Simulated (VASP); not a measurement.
# CrSiTe3: the band gap up a ladder of functionals, part 2 of 6

Aim: compute the gap of CrSiTe3 from the cheapest level upwards and hold each value against experiment. The start is a computed cell from the Materials Project.

VASP 6.6.1, plane waves and PAW; the level of theory is named at each step.

Still holding for the runs below: The magnetic state follows from one typed start and may not be the lowest. Spin-orbit coupling is off here; with elements this heavy it splits and shifts levels by tenths of an eV or more.

So far, least gap on mesh and path (eV): step 2 (bands, level LDA, k 3×3×3) 0.459.

## (3) Bands with PBEsol, k 3×3×3

This step: PBEsol, spin-polarised from a ferromagnetic start; plane waves and PAW (Cr_pv, Si, Te) (VASP 6.6.1).

PBEsol restores the gradient expansion of exchange and is tuned for the cells of solids.

Contents of INCAR:

```
SYSTEM = CrSiTe3
PREC = Accurate
ENCUT = 400
EDIFF = 1E-06
NELM = 100
ISMEAR = 0
SIGMA = 0.02
LREAL = .FALSE.
ALGO = Normal
GGA = PS
NBANDS = 67
ISPIN = 2
MAGMOM = 3 3 0 0 0 0 0 0 0 0
LASPH = .TRUE.
LMAXMIX = 4
LORBIT = 11
LWAVE = .FALSE.
LCHARG = .FALSE.
KPAR = 2
NCORE = 4
```

Contents of POSCAR:

```
CrSiTe3
1.0
    3.4152614328      1.9718021076      7.2576780084
   -3.4152614328      1.9718021076      7.2576780084
    0.0000000000     -3.9436042152      7.2576780084
Cr Si Te
2 2 6
Direct
    0.6661873000      0.6661873000      0.6661873000
    0.3338127000      0.3338127000      0.3338127000
    0.0522024200      0.0522024200      0.0522024200
    0.9477975800      0.9477975800      0.9477975800
    0.7211835100      0.0776504400      0.4397477900
    0.4397477900      0.7211835100      0.0776504400
    0.0776504400      0.4397477900      0.7211835100
    0.9223495600      0.5602522100      0.2788164900
    0.5602522100      0.2788164900      0.9223495600
    0.2788164900      0.9223495600      0.5602522100
```

Contents of KPOINTS:

```
Automatic mesh
0
Gamma
3 3 3
0 0 0
```

Contents of KPOINTS_OPT:

```
Line mode
12
Line-mode
Reciprocal
  0.00000000   0.00000000   0.00000000 GAMMA
  0.50000000   0.00000000   0.00000000 L

  0.50000000   0.00000000   0.00000000 L
  0.50000000   0.21587515  -0.21587515 B1

  0.78412485   0.50000000   0.21587515 B
  0.50000000   0.50000000   0.50000000 Z

  0.50000000   0.50000000   0.50000000 Z
  0.00000000   0.00000000   0.00000000 GAMMA

  0.00000000   0.00000000   0.00000000 GAMMA
  0.35793758   0.00000000  -0.35793758 X

  0.64206242   0.35793758   0.00000000 Q
  0.50000000   0.50000000   0.00000000 F

  0.50000000   0.50000000   0.00000000 F
  0.64206242   0.64206242   0.21587515 P1

  0.64206242   0.64206242   0.21587515 P1
  0.50000000   0.50000000   0.50000000 Z

  0.50000000   0.00000000   0.00000000 L
  0.78412485   0.35793758   0.35793758 P
```

The projector-augmented-wave data sets are Cr_pv, Si and Te (PBE family, release 64).

The run is started by

```console
$ mpirun -np 8 vasp_std
```

What it wrote:

```text
[banner, memory and clock lines left out]
running    8 mpi-ranks, on    1 nodes
 distrk:  each k-point on    4 cores,    2 groups
 distr:  one band on    4 cores,    1 groups

 POSCAR found type information on POSCAR CrSiTe
 POSCAR found :  3 types and      10 ions
 [... a notice as in an earlier step ...]

 LDA part: xc-table for (Slater+PW92), standard interpolation
 POSCAR, INCAR and KPOINTS ok, starting setup
 FFT: planning ... GRIDC
 FFT: planning ... GRID_SOFT
 FFT: planning ... GRID
 WAVECAR not read
 entering main loop
       N       E                     dE             d eps       ncg     rms          rms(c)
DAV:   1     0.361441812213E+03    0.36144E+03   -0.25090E+04  1784   0.708E+02
DAV:   2    -0.284465029191E+02   -0.38989E+03   -0.36416E+03  1802   0.182E+02
DAV:   3    -0.562736071390E+02   -0.27827E+02   -0.27314E+02  1980   0.512E+01
DAV:   4    -0.569231888669E+02   -0.64958E+00   -0.64869E+00  1928   0.758E+00
DAV:   5    -0.569512867794E+02   -0.28098E-01   -0.28096E-01  2496   0.142E+00    0.214E+01
DAV:   6    -0.640681773410E+02   -0.71169E+01   -0.19612E+01  1866   0.312E+01    0.420E+01
DAV:   7    -0.541333204220E+02    0.99349E+01   -0.29303E+01  1928   0.400E+01    0.121E+01
DAV:   8    -0.542789305550E+02   -0.14561E+00   -0.24609E+00  1848   0.510E+00    0.597E+00
DAV:   9    -0.542049399193E+02    0.73991E-01   -0.39600E-01  1946   0.310E+00    0.225E+00
DAV:  10    -0.542249931886E+02   -0.20053E-01   -0.78122E-02  1984   0.806E-01    0.115E+00
DAV:  11    -0.542281411942E+02   -0.31480E-02   -0.68396E-03  2008   0.365E-01    0.497E-01
DAV:  12    -0.542300216603E+02   -0.18805E-02   -0.27059E-03  1941   0.252E-01    0.227E-01
DAV:  13    -0.542301905512E+02   -0.16889E-03   -0.56098E-04  2016   0.749E-02    0.129E-01
DAV:  14    -0.542302292258E+02   -0.38675E-04   -0.97761E-05  1914   0.422E-02    0.501E-02
DAV:  15    -0.542302487353E+02   -0.19510E-04   -0.36960E-05  1816   0.218E-02    0.186E-02
DAV:  16    -0.542302523925E+02   -0.36572E-05   -0.58794E-06  1869   0.768E-03    0.990E-03
DAV:  17    -0.542302542245E+02   -0.18320E-05   -0.15166E-06  1544   0.473E-03    0.584E-03
DAV:  18    -0.542302548827E+02   -0.65820E-06   -0.46574E-07  1336   0.203E-03
   1 F= -.54230255E+02 E0= -.54230255E+02  d E =-.232535E-72  mag=     6.0001
 Start KPOINTS_OPT (optional k-point list driver)
k-point batch [1-6\108]
       N       E                     dE             ncg
DAV:   1    -0.841026290319E+02   -0.17086E+04     1784
DAV:   2    -0.235262874895E+04   -0.22685E+04     1823
DAV:   3    -0.250252723759E+04   -0.14990E+03     1930
DAV:   4    -0.250587826102E+04   -0.33510E+01     1928
DAV:   5    -0.250604502069E+04   -0.16676E+00     2600
DAV:   6    -0.250604669864E+04   -0.16779E-02     1936
DAV:   7    -0.250604676218E+04   -0.63534E-04     2344
DAV:   8    -0.250604676277E+04   -0.59180E-06     1560
[...]
k-point batch [103-108\108]
       N       E                     dE             ncg
DAV:   1    -0.475567419928E+02   -0.69265E+04     1792
DAV:   2    -0.235278437683E+04   -0.23052E+04     1831
DAV:   3    -0.251288736322E+04   -0.16010E+03     1928
DAV:   4    -0.251660637867E+04   -0.37190E+01     1904
DAV:   5    -0.251679080440E+04   -0.18443E+00     2600
DAV:   6    -0.251679208567E+04   -0.12813E-02     1888
DAV:   7    -0.251679211846E+04   -0.32797E-04     2274
DAV:   8    -0.251679211879E+04   -0.32889E-06     1517
```

Run time: 3 min. Hardware: 8 MPI ranks of Intel Xeon 6975P-C (Granite Rapids), shared host; peak memory 2.5 GiB; 24 min of CPU time.

Parts of OUTCAR (step 3):

```text
The static configuration has the point symmetry S_6 .

 Found      6 irreducible k-points:

   NELECT =      68.0000    total number of electrons

 E-fermi :   5.1633

 spin component 1
 k-point     1 :       0.0000    0.0000    0.0000
  band No.  band energies     occupation
    ...
     33       3.9378      1.00000
     34       4.0484      1.00000
     35       4.4951      1.00000
     36       4.9107      1.00000
     37       4.9107      1.00000
     38       5.9468      0.00000
     39       5.9468      0.00000
     40       6.5864      0.00000
     41       6.5864      0.00000
     42       7.2750      0.00000
    ...

 k-point     2 :       0.3333   -0.0000    0.0000
  band No.  band energies     occupation
    ...
     33       4.0630      1.00000
     34       4.1106      1.00000
     35       4.2433      1.00000
     36       4.3208      1.00000
     37       4.6221      1.00000
     38       5.7472      0.00000
     39       5.9868      0.00000
     40       6.1866      0.00000
     41       6.3097      0.00000
     42       7.5720      0.00000
    ...

 k-point     3 :       0.3333    0.3333    0.0000
  band No.  band energies     occupation
    ...
     33       3.9731      1.00000
     34       4.0160      1.00000
     35       4.2326      1.00000
     36       4.3353      1.00000
     37       4.5627      1.00000
     38       5.7754      0.00000
     39       5.9224      0.00000
     40       6.0491      0.00000
     41       6.3195      0.00000
     42       7.5557      0.00000
    ...

 k-point     4 :      -0.3333    0.3333    0.0000
  band No.  band energies     occupation
    ...
     33       4.0490      1.00000
     34       4.0609      1.00000
     35       4.1539      1.00000
     36       4.3241      1.00000
     37       4.4929      1.00000
     38       5.7474      0.00000
     39       6.0936      0.00000
     40       6.1419      0.00000
     41       6.6417      0.00000
     42       6.6888      0.00000
    ...

  Total       -3.6945632     -3.6945632     -3.7193267      0.0000001     -0.0000000     -0.0000000
  in kB      -20.1854042    -20.1854042    -20.3207010      0.0000006     -0.0000000     -0.0000000
  external PRESSURE =     -20.2305031 kB  Pullay stress =       0.0000000 kB

 POSITION                                       TOTAL-FORCE (eV/Angst)
 -----------------------------------------------------------------------------------
      0.00000      0.00000     14.50492        -0.000000      0.000000     -0.006515
      0.00000      0.00000      7.26812        -0.000000      0.000000      0.006515
      0.00000      0.00000      1.13661        -0.000000      0.000000      0.024591
      0.00000      0.00000     20.63643        -0.000000      0.000000     -0.024591
      2.19783     -0.15905      8.98923        -0.130045     -0.205435     -0.225411
     -0.96118      1.98290      8.98923         0.242935     -0.009905     -0.225411
     -1.23666     -1.82386      8.98923        -0.112889      0.215340     -0.225411
      1.23666      1.82386     12.78381         0.112889     -0.215340      0.225411
      0.96118     -1.98290     12.78381        -0.242935      0.009905      0.225411
     -2.19783      0.15905     12.78381         0.130045      0.205435      0.225411
 -----------------------------------------------------------------------------------
    total drift:                               -0.000000      0.000000      0.000000

  FREE ENERGIE OF THE ION-ELECTRON SYSTEM (eV)
  ---------------------------------------------------
  free  energy   TOTEN  =       -54.2302548827 eV

  energy  without entropy=      -54.2302548827  energy(sigma->0) =      -54.23025488

 total charge
# of ion       s       p       d       tot
------------------------------------------
    1        0.249   6.209   4.062  10.520
    2        0.249   6.209   4.062  10.520
    3        0.776   0.855   0.000   1.631
    4        0.776   0.855   0.000   1.631
    5        1.381   1.977   0.037   3.395
    6        1.381   1.977   0.037   3.395
    7        1.381   1.977   0.037   3.395
    8        1.381   1.977   0.037   3.395
    9        1.381   1.977   0.037   3.395
   10        1.381   1.977   0.037   3.395
--------------------------------------------------
tot         10.335  25.993   8.344  44.673

 magnetization (x)
# of ion       s       p       d       tot
------------------------------------------
    1        0.036   0.036   3.017   3.089
    2        0.036   0.036   3.017   3.089
    3        0.002   0.025   0.000   0.028
    4        0.002   0.025   0.000   0.028
    5       -0.002  -0.097   0.005  -0.093
    6       -0.002  -0.097   0.005  -0.093
    7       -0.002  -0.097   0.005  -0.093
    8       -0.002  -0.097   0.005  -0.093
    9       -0.002  -0.097   0.005  -0.093
   10       -0.002  -0.097   0.005  -0.093
--------------------------------------------------
tot          0.068  -0.459   6.064   5.673

[... 8 parts as in an earlier step ...]

[... 9 further parts left out ...]
```

The PAW data sets were made with PBE, which is usual practice but a small mismatch for other functionals. At this level the cell is under a tension of 2.0 GPa, so at these settings it is away from equilibrium.

Numbers from this step:

| Item | Value |
| --- | --- |
| SCF cycles | 18 |
| free energy (TOTEN) | -54.2303 eV |
| Fermi energy | 5.163 eV |
| pressure | -2.023 GPa |
| least gap on mesh and path | 0.5169 eV |
| least direct gap on mesh and path | 0.7929 eV |
| conduction bottom at k | 0.6808, 0.5, 0.3192 |
| least direct gap at k | 0.5, 0.5, 0.5 |

Spin up. Electronic bands along the path, in eV, zero at the valence-band top; v1 is the highest filled band, c1 the lowest empty one:

```csv
point,v4,v3,v2,v1,c1,c2,c3,c4
Γ,-0.86,-0.42,0.00,0.00,1.03,1.03,1.67,1.67
0.45 of the way,-0.78,-0.66,-0.40,-0.25,0.99,1.07,1.22,1.48
L,-0.79,-0.74,-0.62,-0.30,0.69,1.20,1.25,1.41
0.55 of the way,-0.83,-0.73,-0.59,-0.41,0.85,1.09,1.28,1.62
B1,-0.87,-0.75,-0.57,-0.42,0.78,1.03,1.38,1.62
jump to B,-0.87,-0.75,-0.57,-0.42,0.78,1.03,1.38,1.62
0.55 of the way,-0.90,-0.79,-0.27,-0.20,0.67,1.00,1.16,1.46
Z,-0.95,-0.51,-0.01,-0.01,0.78,0.78,1.66,1.66
0.55 of the way,-0.95,-0.46,0.00,0.00,0.93,0.93,1.69,1.69
Γ,-0.86,-0.42,0.00,0.00,1.03,1.03,1.67,1.67
0.55 of the way,-0.74,-0.67,-0.49,-0.42,0.83,1.15,1.23,1.56
X,-0.85,-0.75,-0.60,-0.43,0.80,1.17,1.24,1.70
jump to Q,-0.85,-0.75,-0.60,-0.43,0.80,1.17,1.24,1.70
0.45 of the way,-0.87,-0.74,-0.56,-0.50,0.71,1.08,1.35,1.52
F,-0.85,-0.75,-0.55,-0.51,0.64,1.03,1.43,1.48
0.55 of the way,-0.83,-0.74,-0.55,-0.49,0.66,0.99,1.42,1.46
P1,-0.80,-0.71,-0.57,-0.45,0.71,0.92,1.37,1.47
0.45 of the way,-0.85,-0.77,-0.30,-0.25,0.76,1.01,1.11,1.39
Z,-0.95,-0.51,-0.01,-0.01,0.78,0.78,1.66,1.66
jump to L,-0.79,-0.74,-0.62,-0.30,0.69,1.20,1.25,1.41
0.55 of the way,-0.79,-0.71,-0.57,-0.41,0.75,0.97,1.33,1.47
P,-0.80,-0.71,-0.57,-0.45,0.71,0.92,1.37,1.47
```

Of the projections kept (Cr, Si, Te), the largest for each band there; the rest of the weight can lie on other orbitals:

```csv
point,v4,v3,v2,v1,c1,c2,c3,c4
Γ,Cr 0.74,Te 0.92,Te 0.83,Te 0.83,Cr 0.69,Cr 0.69,Cr 0.52,Cr 0.52
L,Cr 0.82,Cr 0.80,Cr 0.79,Te 0.55,Cr 0.68,Cr 0.60,Cr 0.67,Cr 0.59
B1,Cr 0.78,Cr 0.69,Cr 0.73,Cr 0.51,Cr 0.69,Cr 0.64,Cr 0.61,Cr 0.54
B,Cr 0.78,Cr 0.69,Cr 0.73,Cr 0.51,Cr 0.69,Cr 0.64,Cr 0.61,Cr 0.54
Z,Cr 0.90,Cr 0.66,Te 0.83,Te 0.83,Cr 0.75,Cr 0.75,Cr 0.52,Cr 0.52
Γ,Cr 0.74,Te 0.92,Te 0.83,Te 0.83,Cr 0.69,Cr 0.69,Cr 0.52,Cr 0.52
```

Spin down. The electronic bands at the labelled points (eV, zero at the valence-band top; v1 is the highest filled band, c1 the lowest empty one):

```csv
point,v4,v3,v2,v1,c1,c2,c3,c4
Γ,-1.07,-0.47,-0.06,-0.06,1.46,1.62,1.62,1.91
0.45 of the way,-1.24,-0.90,-0.53,-0.43,1.41,1.58,1.66,1.91
L,-1.23,-1.12,-1.06,-0.58,0.71,1.56,1.68,1.88
0.55 of the way,-1.24,-0.85,-0.80,-0.73,0.61,1.28,1.33,1.79
B1,-1.31,-0.90,-0.84,-0.75,0.65,1.27,1.32,1.77
jump to B,-1.31,-0.90,-0.84,-0.75,0.65,1.27,1.32,1.77
0.55 of the way,-1.30,-1.14,-0.85,-0.44,1.39,1.64,1.73,1.91
Z,-1.04,-1.04,-0.09,-0.09,1.62,1.63,1.63,1.91
0.55 of the way,-1.06,-0.98,-0.07,-0.07,1.56,1.62,1.62,1.93
Γ,-1.07,-0.47,-0.06,-0.06,1.46,1.62,1.62,1.91
0.55 of the way,-1.22,-0.85,-0.69,-0.47,1.01,1.43,1.58,1.95
X,-1.17,-1.07,-0.79,-0.72,0.60,1.23,1.29,1.77
jump to Q,-1.17,-1.07,-0.79,-0.72,0.60,1.23,1.29,1.77
0.45 of the way,-1.27,-1.10,-0.97,-0.73,0.70,1.36,1.51,1.87
F,-1.34,-1.22,-1.08,-0.68,0.73,1.52,1.71,1.91
0.55 of the way,-1.38,-1.21,-1.00,-0.69,0.76,1.54,1.70,1.89
P1,-1.41,-1.17,-0.92,-0.72,0.81,1.58,1.69,1.88
0.45 of the way,-1.28,-1.19,-0.83,-0.52,1.43,1.68,1.69,1.91
Z,-1.04,-1.04,-0.09,-0.09,1.62,1.63,1.63,1.91
jump to L,-1.23,-1.12,-1.06,-0.58,0.71,1.56,1.68,1.88
0.55 of the way,-1.27,-1.21,-0.90,-0.71,0.74,1.60,1.66,1.88
P,-1.41,-1.17,-0.92,-0.72,0.81,1.58,1.69,1.88
```

Of the projections kept (Cr, Si, Te), the largest for each band there; the rest of the weight can lie on other orbitals:

```csv
point,v4,v3,v2,v1,c1,c2,c3,c4
Γ,Te 0.68,Te 0.93,Te 0.88,Te 0.88,Cr 0.86,Cr 0.95,Cr 0.95,Cr 0.93
L,Te 0.68,Te 0.64,Te 0.77,Te 0.88,Cr 0.73,Cr 0.91,Cr 0.89,Cr 0.92
B1,Te 0.75,Te 0.84,Te 0.69,Te 0.85,Cr 0.64,Cr 0.86,Cr 0.88,Te 0.43
B,Te 0.75,Te 0.84,Te 0.69,Te 0.85,Cr 0.64,Cr 0.86,Cr 0.88,Te 0.43
Z,Te 0.64,Te 0.64,Te 0.89,Te 0.89,Cr 0.76,Cr 0.95,Cr 0.95,Cr 0.91
Γ,Te 0.68,Te 0.93,Te 0.88,Te 0.88,Cr 0.86,Cr 0.95,Cr 0.95,Cr 0.93
```

Spin moment in the PAW sphere by atom:

```csv
atom,spin moment in the PAW sphere (μB)
Cr1,3.09
Cr2,3.09
Si3,0.03
Si4,0.03
Te5,-0.09
Te6,-0.09
Te7,-0.09
Te8,-0.09
Te9,-0.09
Te10,-0.09
```

Force by atom:

```csv
atom,x (eV/Å),y (eV/Å),z (eV/Å),size
Cr1,0.000,0.000,-0.007,0.007
Cr2,0.000,0.000,0.007,0.007
Si3,0.000,0.000,0.025,0.025
Si4,0.000,0.000,-0.025,0.025
Te5,-0.130,-0.205,-0.225,0.332
Te6,0.243,-0.010,-0.225,0.332
Te7,-0.113,0.215,-0.225,0.332
Te8,0.113,-0.215,0.225,0.332
Te9,-0.243,0.010,0.225,0.332
Te10,0.130,0.205,0.225,0.332
```

The gap is 0.52 eV, indirect. Against LDA that is +0.06 eV; the cost is about the same.

(Part 2 of 6 ends here.)

[Lines on the potential files, build, host, timing and source positions are cut from VASP's logs without a mark.]

[Logs are printed without paths, hosts, clocks, repeated set-up lines and the standing remarks that a program may print on its own settings, such as how far it seeks lower states.]

[Hosts, paths, dates, database ids (printed as entryN), source tags and the programs' standing remarks are cut or masked in the printed files.]

[A measured line is paired with the nearest computed mode of its activity, which favours agreement.]

[In band tables of VASP the shares of atoms and orbitals are scaled to a sum of 1 inside the atoms' spheres.]
